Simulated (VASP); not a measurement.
# Li8ZrO6 (R-3) in VASP: electric field gradients with r2SCAN

Aim: the electric field gradients of Li8ZrO6 with r2SCAN.

Program: VASP 6.6.1. These are calculated values, not measurements. Logs are shortened: lines on timing, memory, paths and dates and some standing lists are left out, and cuts for length are marked.

**1. Starting point**

Symmetry: R-3, No. 148, trigonal system. Conventional cell: a = 5.453 Å, b = 5.453 Å, c = 15.387 Å, α = 90.00°, β = 90.00°, γ = 120.00°. Li (site symmetry 1) has 4 O at 1.88 to 2.00 Å as nearest neighbours. Li (site symmetry 3) has 6 O at 2.13 to 2.40 Å as nearest neighbours. Around Zr (site symmetry -3) lie 6 O at 2.12 Å. O (site symmetry 1) is surrounded by 5 Li at 1.88 to 2.13 Å and 1 Zr at 2.12 Å.

The cell comes from a database or a generator and needn't be the stable form of this composition.

**2. Electric field gradients, r2SCAN**

POSCAR

```
Li8ZrO6
1.0
    2.7264259964      1.5741027830      5.1291289700
   -2.7264259964      1.5741027830      5.1291289700
    0.0000000000     -3.1482055659      5.1291289700
Li Zr O
8 1 6
Direct
    0.2324961300      0.8961142400      0.5054291100
    0.1038857600      0.4945708900      0.7675038700
    0.4945708900      0.7675038700      0.1038857600
    0.6552282500      0.6552282500      0.6552282500
    0.3447717500      0.3447717500      0.3447717500
    0.5054291100      0.2324961300      0.8961142400
    0.8961142400      0.5054291100      0.2324961300
    0.7675038700      0.1038857600      0.4945708900
    0.0000000000      0.0000000000      0.0000000000
    0.0929215400      0.7637462800      0.3884013000
    0.2362537200      0.6115987000      0.9070784600
    0.6115987000      0.9070784600      0.2362537200
    0.3884013000      0.0929215400      0.7637462800
    0.7637462800      0.3884013000      0.0929215400
    0.9070784600      0.2362537200      0.6115987000
```

INCAR.step1

```
  PREC = Accurate
  ENCUT = 520
  ISMEAR = -1
  SIGMA = 0.02
  LREAL = Auto
  LASPH = True
  NELM = 100
  NBANDS = 49
  GGA = PE
  ALGO = Normal
  EDIFF = 1E-4
  LWAVE = True
  LCHARG = False
```

INCAR.step2

```
  PREC = Accurate
  ENCUT = 520
  EDIFF = 1E-8
  ISMEAR = -1
  SIGMA = 0.02
  LREAL = Auto
  LASPH = True
  NELM = 100
  ALGO = Normal
  ISIF = 2
  LWAVE = False
  LCHARG = False
  METAGGA = R2SCAN
  LMIXTAU = True
  LEFG = True
  NBANDS = 49
  ISTART = 1
```

KPOINTS

```
regular mesh
0
Gamma
  5 5 5
```

Potentials or basis: VASP PAW PBE potentials, release 64 (Li_sv, Zr_sv, O).

Run with:

```console
> cat potpaw_PBE.64/Li_sv/POTCAR potpaw_PBE.64/Zr_sv/POTCAR potpaw_PBE.64/O/POTCAR > POTCAR
> cp INCAR.step1 INCAR
> mpirun -np 1 vasp_std > vasp.out
> cp INCAR.step2 INCAR
> mpirun -np 1 vasp_std > vasp.out
```

OUTCAR:

```text
PREC = Accurate
   ENCUT = 520
   EDIFF = 1E-8
   ISMEAR = -1
   LREAL = Auto
   LASPH = True
   NELM = 100
   ISIF = 2
   METAGGA = R2SCAN
   ISTART = 1

 ion  position               nearest neighbor table
   1  0.232  0.896  0.505-  12 1.88  15 1.94  11 1.98  10 2.00   3 2.28   2 2.28   8 2.32   4 2.49
                             9 2.73
   2  0.104  0.495  0.768-  10 1.88  14 1.94  13 1.98  11 2.00   6 2.28   1 2.28   7 2.32   5 2.49
                             9 2.73
   3  0.495  0.768  0.104-  14 1.88  13 1.94  10 1.98  12 2.00   7 2.28   1 2.28   6 2.32   5 2.49
                             9 2.73
   4  0.655  0.655  0.655-  15 2.13  12 2.13  11 2.13   1 2.49   7 2.49   6 2.49   9 3.15   9 3.15
                             9 3.15
   5  0.345  0.345  0.345-  10 2.13  13 2.13  14 2.13   8 2.49   2 2.49   3 2.49   9 3.15   9 3.15
                             9 3.15
   6  0.505  0.232  0.896-  11 1.88  12 1.94  15 1.98  13 2.00   2 2.28   8 2.28   3 2.32   4 2.49
                             9 2.73
   7  0.896  0.505  0.232-  15 1.88  11 1.94  12 1.98  14 2.00   3 2.28   8 2.28   2 2.32   4 2.49
                             9 2.73
   8  0.768  0.104  0.495-  13 1.88  10 1.94  14 1.98  15 2.00   6 2.28   7 2.28   1 2.32   5 2.49
                             9 2.73
   9  0.000  0.000  0.000-  11 2.12  14 2.12  10 2.12  15 2.12  12 2.12  13 2.12   3 2.73   6 2.73
                             1 2.73   8 2.73   7 2.73   2 2.73   4 3.15   4 3.15   5 3.15   5 3.15
  10  0.093  0.764  0.388-   2 1.88   8 1.94   3 1.98   1 2.00   9 2.12   5 2.13
  11  0.236  0.612  0.907-   6 1.88   7 1.94   1 1.98   2 2.00   9 2.12   4 2.13
  12  0.612  0.907  0.236-   1 1.88   6 1.94   7 1.98   3 2.00   9 2.12   4 2.13
  13  0.388  0.093  0.764-   8 1.88   3 1.94   2 1.98   6 2.00   9 2.12   5 2.13
  14  0.764  0.388  0.093-   3 1.88   2 1.94   8 1.98   7 2.00   9 2.12   5 2.13
  15  0.907  0.236  0.612-   7 1.88   1 1.94   6 1.98   8 2.00   9 2.12   4 2.13

  LATTYP: Found a trigonal (rhomboedric) cell.
 ALAT       =     6.0182358109
 COS(alpha) =     0.5895322671

  Lattice vectors:

 A1 = (   2.7264259964,   1.5741027830,   5.1291289700)
 A2 = (  -2.7264259964,   1.5741027830,   5.1291289700)
 A3 = (   0.0000000000,  -3.1482055659,   5.1291289700)

Analysis of symmetry for initial positions (statically):
=====================================================================
 Subroutine PRICEL returns:
 Original cell was already a primitive cell.

 Routine SETGRP: Setting up the symmetry group for a
 trigonal (rhombohedral) supercell.

 Subroutine GETGRP returns: Found  6 space group operations
 (whereof  6 operations were pure point group operations)
 out of a pool of 12 trial point group operations.

The static configuration has the point symmetry S_6 .

Analysis of symmetry for dynamics (positions and initial velocities):
=====================================================================
 Subroutine PRICEL returns:
 Original cell was already a primitive cell.

 Routine SETGRP: Setting up the symmetry group for a
 trigonal (rhombohedral) supercell.

 Subroutine GETGRP returns: Found  6 space group operations
 (whereof  6 operations were pure point group operations)
 out of a pool of 12 trial point group operations.

The dynamic configuration has the point symmetry S_6 .

 Subroutine INISYM returns: Found  6 space group operations
 (whereof  6 operations are pure point group operations),
 and found     1 'primitive' translations

----------------------------------------------------------------------------------------

                                     Primitive cell

  volume of cell :     132.0753

  direct lattice vectors                    reciprocal lattice vectors
     2.726425996  1.574102783  5.129128970     0.183390270  0.105880422  0.064988292
    -2.726425996  1.574102783  5.129128970    -0.183390270  0.105880422  0.064988292
     0.000000000 -3.148205566  5.129128970     0.000000000 -0.211760844  0.064988292

  length of vectors
[... 150 lines left out ...]
  ---------------------------------------------------
  free energy    TOTEN  =      -114.08695493 eV

  energy without entropy =     -114.08695493  energy(sigma->0) =     -114.08695493

 E-fermi :   2.4997     XC(G=0): -10.8187

 val. band max:        2.1076368596   @ k =   0.0000   0.0000   0.0000
 cond. band min:       7.6798171258   @ k =  -0.2000   0.4000   0.2000
 fundamental gap:      5.5721802662
 Fermi energy:         2.4996983234

 k-point     1 :       0.0000    0.0000    0.0000
  band No.  band energies     occupation
      1     -46.1002      2.00000
      2     -42.4619      2.00000
      3     -42.4527      2.00000
      4     -41.9189      2.00000
      5     -41.8191      2.00000
      6     -41.8191      2.00000
[... 1162 lines left out ...]
     47      13.2962      0.00000
     48      13.5450      0.00000
 [bands above 48 left out]

------------------------ aborting loop because EDIFF is reached ----------------------------------------

  FORCE on cell =-STRESS in cart. coord.  units (eV):
  Direction    XX          YY          ZZ          XY          YZ          ZX
  --------------------------------------------------------------------------------------
  -------------------------------------------------------------------------------------
  Total        0.2620460      0.2620460      0.4664533     -0.0000004      0.0000000      0.0000000
  in kB        3.1788243      3.1788243      5.6584454     -0.0000053      0.0000000      0.0000000
  external PRESSURE =       4.0053647 kB  Pullay stress =       0.0000000 kB

 VOLUME and BASIS-vectors are now :
 -----------------------------------------------------------------------------
  energy-cutoff  :      520.00
  volume of cell :      132.08
      direct lattice vectors                 reciprocal lattice vectors
     2.726425996  1.574102783  5.129128970     0.183390270  0.105880422  0.064988292
    -2.726425996  1.574102783  5.129128970    -0.183390270  0.105880422  0.064988292
     0.000000000 -3.148205566  5.129128970     0.000000000 -0.211760844  0.064988292

 POSITION                                       TOTAL-FORCE (eV/Angst)
 -----------------------------------------------------------------------------------
     -1.80931      0.18535      8.38120         0.020251      0.031138     -0.004044
     -1.06517     -1.47423      7.00619        -0.016840      0.033107      0.004044
     -0.74413      1.65958      7.00619         0.037092     -0.001969      0.004044
      0.00000      0.00000     10.08225         0.000000      0.000000      0.019065
      0.00000      0.00000      5.30514         0.000000     -0.000000     -0.019065
      0.74413     -1.65958      8.38120        -0.037092      0.001969     -0.004044
      1.06517      1.47423      8.38120         0.016840     -0.033107     -0.004044
      1.80931     -0.18535      7.00619        -0.020251     -0.031138      0.004044
      0.00000      0.00000      0.00000         0.000000      0.000000      0.000000
     -1.82895      0.12572      6.38612        -0.001751     -0.005669      0.001462
     -1.02335     -1.52106      9.00127         0.004034     -0.004351     -0.001462
     -0.80560      1.64678      9.00127        -0.005785     -0.001318     -0.001462
      0.80560     -1.64678      6.38612         0.005785      0.001318      0.001462
      1.02335      1.52106      6.38612        -0.004034      0.004351      0.001462
      1.82895     -0.12572      9.00127         0.001751      0.005669     -0.001462
 -----------------------------------------------------------------------------------
    total drift:                               -0.000000      0.000000     -0.000000

  FREE ENERGIE OF THE ION-ELECTRON SYSTEM (eV)
  ---------------------------------------------------
  free  energy   TOTEN  =      -114.0869549272 eV

  energy  without entropy=     -114.0869549271  energy(sigma->0) =     -114.08695493

 Electric field gradients (V/A^2)
---------------------------------------------------------------------
 ion       V_xx      V_yy      V_zz      V_xy      V_xz      V_yz
---------------------------------------------------------------------
   1      -0.356    -0.074     0.429    -0.198    -0.244    -0.332
   2       0.027    -0.456     0.429    -0.023    -0.166     0.377
   3      -0.315    -0.114     0.429     0.221     0.409    -0.045
   4      -0.263    -0.263     0.526    -0.000    -0.000    -0.000
   5      -0.263    -0.263     0.526    -0.000    -0.000    -0.000
   6      -0.315    -0.114     0.429     0.221     0.409    -0.045
   7       0.027    -0.456     0.429    -0.023    -0.166     0.377
   8      -0.356    -0.074     0.429    -0.198    -0.244    -0.332
   9      12.685    12.685   -25.370    -0.000    -0.000    -0.000
  10       1.279    -3.283     2.004    10.622    -1.128     5.982
  11     -11.342     9.338     2.004    -3.336     5.745    -2.014
  12       7.056    -9.061     2.004    -7.287    -4.617    -3.968
  13       7.056    -9.061     2.004    -7.287    -4.617    -3.968
  14     -11.342     9.338     2.004    -3.336     5.745    -2.014
  15       1.279    -3.283     2.004    10.622    -1.128     5.982
---------------------------------------------------------------------

 Electric field gradients after diagonalization (V/A^2)
 (convention: |V_zz| > |V_xx| > |V_yy|)
----------------------------------------------------------------------
 ion       V_xx      V_yy      V_zz     asymmetry (V_yy - V_xx)/ V_zz
----------------------------------------------------------------------
   1      -0.597    -0.017     0.614       0.946
   2      -0.597    -0.017     0.614       0.946
   3      -0.597    -0.017     0.614       0.946
   4      -0.263    -0.263     0.526       0.000
   5      -0.263    -0.263     0.526       0.000
   6      -0.597    -0.017     0.614       0.946
   7      -0.597    -0.017     0.614       0.946
   8      -0.597    -0.017     0.614       0.946
   9      12.685    12.685   -25.370       0.000
  10      10.944     2.791   -13.735       0.594
  11      10.944     2.791   -13.735       0.594
  12      10.944     2.791   -13.735       0.594
  13      10.944     2.791   -13.735       0.594
  14      10.944     2.791   -13.735       0.594
  15      10.944     2.791   -13.735       0.594
----------------------------------------------------------------------

           NMR quadrupolar parameters

 Cq : quadrupolar parameter    Cq=e*Q*V_zz/h
 eta: asymmetry parameters     (V_yy - V_xx)/ V_zz
 Q  : nuclear electric quadrupole moment in mb (millibarn)
----------------------------------------------------------------------
 ion       Cq(MHz)       eta       Q (mb)
----------------------------------------------------------------------
   1       0.001       0.946       1.000
   2       0.001       0.946       1.000
   3       0.001       0.946       1.000
   4       0.001       0.000       1.000
   5       0.001       0.000       1.000
   6       0.001       0.946       1.000
   7       0.001       0.946       1.000
   8       0.001       0.946       1.000
   9      -0.061       0.000       1.000
  10      -0.033       0.594       1.000
  11      -0.033       0.594       1.000
  12      -0.033       0.594       1.000
  13      -0.033       0.594       1.000
  14      -0.033       0.594       1.000
  15      -0.033       0.594       1.000
----------------------------------------------------------------------
```

Run time: 16 min. Hardware: 1 thread of Intel Xeon Platinum 8488C (Sapphire Rapids), shared host; peak memory 0.39 GiB.

Results:

```
Free energy            : -114.0870 eV
Largest force          : 0.037 eV/Å
Band gap on the k mesh : 5.57 eV, indirect (least direct gap 5.78 eV)
```

Forces on the atoms (eV/Å):
```
Li   0.020  0.031 -0.004
Li  -0.017  0.033  0.004
Li   0.037 -0.002  0.004
Li   0.000  0.000  0.019
Li   0.000  0.000 -0.019
Li  -0.037  0.002 -0.004
Li   0.017 -0.033 -0.004
Li  -0.020 -0.031  0.004
Zr   0.000  0.000  0.000
O   -0.002 -0.006  0.001
O    0.004 -0.004 -0.001
O   -0.006 -0.001 -0.001
O    0.006  0.001  0.001
O   -0.004  0.004  0.001
O    0.002  0.006 -0.001
```

Electric field gradients, principal values (V/Å²):
| atom | Vxx | Vyy | Vzz |
| --- | --- | --- | --- |
| 1 Li | -0.017 | -0.597 | 0.614 |
| 2 Li | -0.017 | -0.597 | 0.614 |
| 3 Li | -0.017 | -0.597 | 0.614 |
| 4 Li | -0.263 | -0.263 | 0.526 |
| 5 Li | -0.263 | -0.263 | 0.526 |
| 6 Li | -0.017 | -0.597 | 0.614 |
| 7 Li | -0.017 | -0.597 | 0.614 |
| 8 Li | -0.017 | -0.597 | 0.614 |
| 9 Zr | 12.685 | 12.685 | -25.370 |
| 10 O | 2.791 | 10.944 | -13.735 |
| 11 O | 2.791 | 10.944 | -13.735 |
| 12 O | 2.791 | 10.944 | -13.735 |
| 13 O | 2.791 | 10.944 | -13.735 |
| 14 O | 2.791 | 10.944 | -13.735 |
| 15 O | 2.791 | 10.944 | -13.735 |

Caveat: the cutoff is under 1.25 times the usual one of these potentials, so pressure, stress and relaxed cells hold a basis-set (Pulay) error; the PAW data sets were made with another functional, which shifts forces and pressure a little; an odd mesh through Γ misses points on the zone boundary, where band edges often lie.
